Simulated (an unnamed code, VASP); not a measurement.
# Al36Ga12N47 (V_N hop (3.1 A)): VASP beside the unnamed code, part 2 of 3

One calculation is typed for both programs; each brings its own data sets. How far apart do they land? The unnamed-code run is a path of several images between two structures; VASP solves one of them, and the two are compared there.

VASP 6.6.1 and the unnamed code.

So far: Set-up; the unnamed code: path of images, PBEsol.

## 3. VASP: single point, PBEsol, pair 1

Level of this step: PBEsol; plane waves and PAW (Al, Ga_d, N) (VASP).

The same cell, functional and mesh now go to VASP, with its own data sets.

Lines of VASP's logs that name or quote its potential files are left out.

INCAR reads:

```
SYSTEM = Al36Ga12N47
PREC = Accurate
ENCUT = 520
EDIFF = 1E-06
NELM = 120
ISMEAR = 0
SIGMA = 0.01
LREAL = Auto
ALGO = Normal
GGA = PS
NELECT = 496
NBANDS = 320
LORBIT = 11
LWAVE = .FALSE.
LCHARG = .FALSE.
ISIF = 2
ISYM = 0
LASPH = .TRUE.
GGA_COMPAT = .FALSE.
EFERMI = MIDGAP
NCORE = 2
```

POSCAR reads:

```
Al36Ga12N47
1.0
   10.0869230277      0.0000000000      0.0002529055
    0.0000000000      9.3901587298      0.0000000000
   -0.0064480299      0.0000000000     10.8360210313
Al Ga N
36 12 47
Direct
    0.2497811683      0.1647770868      0.0864478600
    0.0001134966      0.1652978448      0.4177759491
[... 1 atom line left out ...]
    0.2446022433      0.1628838281      0.5848298117
[... 2 atom lines left out ...]
    0.2496976883      0.5001004919      0.0875247332
    0.0058037451      0.5001325468      0.4122080900
[... 1 atom line left out ...]
    0.2462622084      0.5005570337      0.5961419510
[... 5 atom lines left out ...]
    0.2443716366      0.8379656006      0.5849675982
[... 1 atom line left out ...]
    0.0048923187      0.6736969184      0.6708160442
[... 1 atom line left out ...]
    0.5004797127      0.1663768468      0.4136672874
[... 1 atom line left out ...]
    0.7501435108      0.1668784357      0.5817052465
[... 3 atom lines left out ...]
    0.5068233239      0.5007210352      0.3839709991
    0.5024127247      0.3311101643      0.1587279069
    0.8093020801      0.4999773843      0.5829359601
    0.4975085193      0.4998645002      0.9150298019
    0.4799108151      0.3043082745      0.6768660384
[... 1 atom line left out ...]
    0.5004770925      0.8338910156      0.4134455271
    0.5023409918      0.6689614287      0.1584852918
    0.7502269948      0.8328231955      0.5815651562
[... 1 atom line left out ...]
    0.4789801457      0.6933288550      0.6746031447
[... 2 atom lines left out ...]
    0.2528994624      0.3275637919      0.3353600025
    0.2433647801      0.3319550915      0.8444136852
    0.2543860855      0.6714606410      0.3371360810
    0.2431105111      0.6684140472      0.8449111985
[... 2 atom lines left out ...]
    0.7552361501      0.3298494828      0.3284591259
[... 1 atom line left out ...]
    0.7556286087      0.6704272187      0.3282573822
[... 3 atom lines left out ...]
    0.3136816752      0.1660257345      0.4239919482
[... 5 atom lines left out ...]
    0.0601278107      0.3332262095      0.3339932419
[... 1 atom line left out ...]
    0.3466725126      0.5043301329      0.4542396430
    0.3136704193      0.3338891376      0.1669308933
[... 1 atom line left out ...]
    0.0526377282      0.4999756804      0.5847851965
    0.3111007239      0.5001240272      0.9237016329
    0.3000823543      0.3298738700      0.6716174772
    0.0609130613      0.6667515619      0.3342664788
[... 1 atom line left out ...]
    0.3136988677      0.8354691572      0.4242120471
    0.3136870687      0.6659382637      0.1675420952
[... 3 atom lines left out ...]
    0.2987150155      0.6712692705      0.6723556029
[... 2 atom lines left out ...]
    0.8126502687      0.1666063423      0.4191526081
[... 2 atom lines left out ...]
    0.5598612840      0.1690553957      0.5804373570
[... 2 atom lines left out ...]
    0.5617155807      0.3291990145      0.3265843550
    0.5614352028      0.4999917611      0.0798190597
    0.8134307296      0.5001068816      0.4151900652
[... 1 atom line left out ...]
    0.5532432808      0.3342404628      0.8285305146
[... 1 atom line left out ...]
    0.8127109046      0.3307217790      0.6636660671
    0.5623651716      0.6716476453      0.3258669178
[... 3 atom lines left out ...]
    0.5527080263      0.6646022905      0.8268134762
    0.5598266897      0.8300533808      0.5801349406
[... 1 atom line left out ...]
    0.8130073424      0.6692220207      0.6635335392
```

KPOINTS reads:

```
Points of the shifted mesh
1
Reciprocal
 0.2500000000  0.2500000000  0.2500000000 1
```

PAW data sets: Al, Ga_d and N (PBE family, release 64).

Launch:

```console
> mpirun -np 8 vasp_std
```

Numbers of over 12 decimals in the logs are rounded to 6 here.

What it wrote:

```text
[banner, memory and clock lines left out]
running    8 mpi-ranks, on    1 nodes
[...]
|                                                                             |
|               ----> ADVICE to this user running VASP <----                  |
|                                                                             |
|     You enforced a specific xc type in the INCAR file but a different       |
|     [... a line on the potential file left out ...]
|     I HOPE YOU KNOW WHAT YOU ARE DOING!                                     |
|                                                                             |

 LDA part: xc-table for (Slater+PW92), standard interpolation
 POSCAR, INCAR and KPOINTS ok, starting setup
[...]
entering main loop
       N       E                     dE             d eps       ncg     rms          rms(c)
DAV:   1     0.694078996152E+04    0.69408E+04   -0.18026E+05   640   0.195E+03
DAV:   2     0.127130420216E+04   -0.56695E+04   -0.52741E+04   656   0.572E+02
DAV:   3    -0.595866467140E+03   -0.18672E+04   -0.17142E+04   896   0.244E+02
DAV:   4    -0.819273326706E+03   -0.22341E+03   -0.22024E+03   920   0.908E+01
DAV:   5    -0.830388689070E+03   -0.11115E+02   -0.11046E+02   984   0.231E+01BRMIX: very serious problems
 the old and the new charge density differ
 old charge density:   499.00000 new  496.00000
    0.550E+01
DAV:   6    -0.727279509366E+03    0.10311E+03   -0.35592E+02  1144   0.594E+01    0.189E+01
DAV:   7    -0.728281552729E+03   -0.10020E+01   -0.40448E+01   816   0.128E+01    0.133E+01
DAV:   8    -0.727451936734E+03    0.82962E+00   -0.53485E+00   992   0.118E+01    0.280E+00
DAV:   9    -0.727284187899E+03    0.16775E+00   -0.11634E+00  1104   0.730E+00    0.136E+00
[...]
DAV:  17    -0.727299128921E+03   -0.18746E-04   -0.23160E-04  1064   0.475E-02    0.138E-02
DAV:  18    -0.727299129692E+03   -0.77050E-06   -0.23137E-05   752   0.187E-02    0.106E-02
DAV:  19    -0.727299128829E+03    0.86230E-06   -0.28817E-06   472   0.181E-02
   1 F= -.72729913E+03 E0= -.72729913E+03  d E =0.000000E+00
```

Hardware: 8 MPI ranks of AMD EPYC 9R45 (Zen 5), shared host.

OUTCAR, selected parts (step 3):

```text
  FREE ENERGIE OF THE ION-ELECTRON SYSTEM (eV)
  ---------------------------------------------------
  free  energy   TOTEN  =      -727.2991288293 eV

  energy  without entropy=     -727.2991288293  energy(sigma->0) =     -727.29912883
```

The run ends at a pressure of -3.23 GPa, with forces up to 2.4 eV/Å.

## 4. Side by side

Known differences besides the potentials themselves: fixed occupations in the unnamed code, narrow Gaussian smearing in VASP; the cutoff is 420 eV in the unnamed code and 520 eV in VASP (PREC = Accurate, projectors in real space); the unnamed code makes its cores anew for this functional, VASP keeps those of its PBE data sets. Total energies have different zeros and are not compared.

Forces on 8 of the 95 atoms, those with the largest forces and the largest differences (eV/Å; atoms numbered as in POSCAR):

```csv
atom,"unnamed code x, y, z","VASP x, y, z"
Al26,"-0.332, -0.005, -0.133","-0.324, -0.004, -0.137"
Al30,"0.075, -0.317, 0.313","0.077, -0.322, 0.312"
Al36,"0.112, 0.384, 0.411","0.116, 0.387, 0.409"
Ga39,"0.223, 0.452, 0.315","0.218, 0.427, 0.307"
Ga41,"0.193, -0.409, 0.281","0.190, -0.384, 0.271"
N59,"-1.660, -0.133, -1.769","-1.675, -0.133, -1.759"
N72,"0.198, -0.141, -0.177","0.180, -0.144, -0.174"
N83,"0.005, 0.000, 0.008","-0.003, 0.000, -0.014"
```

The forces differ by 7.0 meV/Å r.m.s., which is 4.3 % of the r.m.s. force of 0.164 eV/Å (both taken over all components). The cell carries a charge of +3 e against a uniform background, so its pressure also hangs on how the neutralising background is counted, and in a defect's cell a gap may be the spacing between its levels.

## 5. The unnamed code: path of images, PBEsol

With cell and atoms fixed, the geometry can't cause a difference; cores, projectors, grids and the points listed under the comparison can.

The unnamed-code run is a path of several images between two structures; VASP solves one of them, and the two are compared there.

This is the run of step 2 again, met here at its other cell.

## 6. VASP: single point, PBEsol, pair 2

The same cell, functional and mesh now go to VASP, with its own data sets.

INCAR is that of step 3.

POSCAR reads:

```
Al36Ga12N47
1.0
   10.0869230277      0.0000000000      0.0002529055
    0.0000000000      9.3901587298      0.0000000000
   -0.0064480299      0.0000000000     10.8360210313
Al Ga N
36 12 47
Direct
    0.2504023685      0.1627375047      0.0845866457
    0.9986182699      0.1638332263      0.4202206083
[... 1 atom line left out ...]
    0.2442221568      0.1627152473      0.5885669857
[... 2 atom lines left out ...]
    0.2495046891      0.4999840935      0.0860097905
    0.0059471710      0.5000375537      0.4146469892
[... 1 atom line left out ...]
    0.2548494950      0.5006326448      0.6059586382
[... 1 atom line left out ...]
    0.0071926179      0.3269034197      0.6712721542
[... 3 atom lines left out ...]
    0.2439939854      0.8381005291      0.5887921659
[... 1 atom line left out ...]
    0.0075208010      0.6733132189      0.6713276097
[... 1 atom line left out ...]
    0.5033413539      0.1670487204      0.4153971914
[... 1 atom line left out ...]
    0.7487104875      0.1671110196      0.5832878719
[... 3 atom lines left out ...]
    0.5219078055      0.5006905778      0.3956033303
    0.5046359790      0.3316300703      0.1588512398
    0.8057171566      0.5000439434      0.5843552916
    0.4987554231      0.4999836675      0.9126140336
    0.4787748947      0.3253474289      0.6618316718
[... 1 atom line left out ...]
    0.5034691742      0.8331701545      0.4152907840
    0.5046677525      0.6683946652      0.1586180353
    0.7486860366      0.8327028568      0.5831894046
[... 1 atom line left out ...]
    0.4775451277      0.6731870229      0.6594177148
[... 2 atom lines left out ...]
    0.2438039403      0.3079846766      0.3235996249
    0.2435882336      0.3306234846      0.8456478968
    0.2449198496      0.6909875740      0.3248543952
    0.2433116022      0.6697329812      0.8462125017
[... 2 atom lines left out ...]
    0.7553240417      0.3291763312      0.3287003564
[... 1 atom line left out ...]
    0.7557484394      0.6710914247      0.3285246362
[... 3 atom lines left out ...]
    0.3145409624      0.1680399709      0.4256303525
[... 5 atom lines left out ...]
    0.0586420383      0.3328235539      0.3341681563
[... 1 atom line left out ...]
    0.4313544791      0.5038657105      0.5363542477
    0.3144518344      0.3341327969      0.1661670338
[... 1 atom line left out ...]
    0.0587790508      0.5000077352      0.5835521282
    0.3115592318      0.5001242402      0.9243118093
    0.2938267728      0.3242864245      0.6760267139
    0.0593608457      0.6670417594      0.3344093719
[... 1 atom line left out ...]
    0.3146158349      0.8327267116      0.4258215648
    0.3145227995      0.6655450861      0.1667593160
[... 3 atom lines left out ...]
    0.2925529621      0.6769350959      0.6768284217
[... 5 atom lines left out ...]
    0.5593347380      0.1699225802      0.5811774011
[... 2 atom lines left out ...]
    0.5605575227      0.3296742993      0.3254612760
    0.5614562826      0.4999746155      0.0792964504
    0.8135202115      0.5001160401      0.4159029632
[... 1 atom line left out ...]
    0.5518225043      0.3351230890      0.8239920738
[... 1 atom line left out ...]
    0.8149201362      0.3309166639      0.6638752252
    0.5612519689      0.6711367913      0.3248137897
[... 3 atom lines left out ...]
    0.5512540545      0.6639607678      0.8224552683
    0.5592998577      0.8299153640      0.5808927956
[... 1 atom line left out ...]
    0.8152272894      0.6691340563      0.6637559861
```

KPOINTS is that of step 3.

Launch:

```console
> mpirun -np 8 vasp_std
```

What it wrote:

```text
[banner, memory and clock lines left out]
running    8 mpi-ranks, on    1 nodes
[...]
[... a notice as in an earlier step ...]

 LDA part: xc-table for (Slater+PW92), standard interpolation
 POSCAR, INCAR and KPOINTS ok, starting setup
[...]
entering main loop
       N       E                     dE             d eps       ncg     rms          rms(c)
DAV:   1     0.692822556526E+04    0.69282E+04   -0.18016E+05   640   0.195E+03
DAV:   2     0.123948286248E+04   -0.56887E+04   -0.53023E+04   656   0.571E+02
DAV:   3    -0.601289618113E+03   -0.18408E+04   -0.16840E+04   904   0.243E+02
DAV:   4    -0.819996889623E+03   -0.21871E+03   -0.21578E+03   912   0.903E+01
DAV:   5    -0.830059150839E+03   -0.10062E+02   -0.99860E+01   936   0.228E+01BRMIX: very serious problems
 the old and the new charge density differ
 old charge density:   499.00000 new  496.00001
    0.548E+01
DAV:   6    -0.726666069703E+03    0.10339E+03   -0.34674E+02  1200   0.618E+01    0.187E+01
DAV:   7    -0.727620444914E+03   -0.95438E+00   -0.40673E+01   744   0.139E+01    0.131E+01
DAV:   8    -0.726916718951E+03    0.70373E+00   -0.63178E+00  1064   0.129E+01    0.284E+00
DAV:   9    -0.726742536923E+03    0.17418E+00   -0.12795E+00  1096   0.856E+00    0.115E+00
[...]
DAV:  17    -0.726771363823E+03   -0.11864E-05   -0.50093E-05  1040   0.368E-02    0.980E-03
DAV:  18    -0.726771365314E+03   -0.14917E-05   -0.23623E-05   968   0.218E-02    0.560E-03
DAV:  19    -0.726771365407E+03   -0.92426E-07   -0.80268E-06   528   0.165E-02
   1 F= -.72677137E+03 E0= -.72677137E+03  d E =0.000000E+00
```

Hardware: 8 MPI ranks of AMD EPYC 9R45 (Zen 5), shared host.

OUTCAR, selected parts (step 6):

```text
  FREE ENERGIE OF THE ION-ELECTRON SYSTEM (eV)
  ---------------------------------------------------
  free  energy   TOTEN  =      -726.7713654069 eV

  energy  without entropy=     -726.7713654069  energy(sigma->0) =     -726.77136541
```

The run ends at a pressure of -3.20 GPa, with forces up to 1.9 eV/Å.

## 7. Side by side

Forces on 8 of the 95 atoms, those with the largest forces and the largest differences (eV/Å; atoms numbered as in POSCAR):

```csv
atom,"unnamed code x, y, z","VASP x, y, z"
Al10,"0.169, -0.006, 0.096","0.156, -0.004, 0.097"
Al26,"0.158, -0.005, 0.291","0.164, -0.006, 0.278"
Al30,"-0.003, 0.370, -0.286","0.002, 0.371, -0.287"
Al36,"0.020, -0.283, -0.204","0.024, -0.282, -0.204"
Ga39,"-0.139, -0.207, -0.174","-0.144, -0.226, -0.182"
Ga41,"-0.179, 0.243, -0.225","-0.181, 0.263, -0.235"
N51,"-0.005, 0.035, 0.001","-0.016, 0.052, -0.011"
N59,"1.322, -0.136, 1.332","1.320, -0.135, 1.356"
```

The forces differ by 7.0 meV/Å r.m.s., which is 5.6 % of the r.m.s. force of 0.126 eV/Å (both taken over all components). The cell carries a charge of +3 e against a uniform background, so its pressure also hangs on how the neutralising background is counted, and in a defect's cell a gap may be the spacing between its levels.

## 8. The unnamed code: path of images, PBEsol

With cell and atoms fixed, the geometry can't cause a difference; cores, projectors, grids and the points listed under the comparison can.

The unnamed-code run is a path of several images between two structures; VASP solves one of them, and the two are compared there.

This is the run of step 2 again, met here at its other cell.

(Part 2 of 3 ends here.)

[Lines on the potential files, build, host, timing and source positions are cut from VASP's logs without a mark.]

[Logs are printed without paths, hosts, clocks, repeated set-up lines and the standing remarks that a program may print on its own settings, such as how far it seeks lower states.]

[Hosts, paths, dates, database ids (printed as entryN), source tags and the programs' standing remarks are cut or masked in the printed files.]

[VASP runs that did not converge can be left out without a line of their own.]
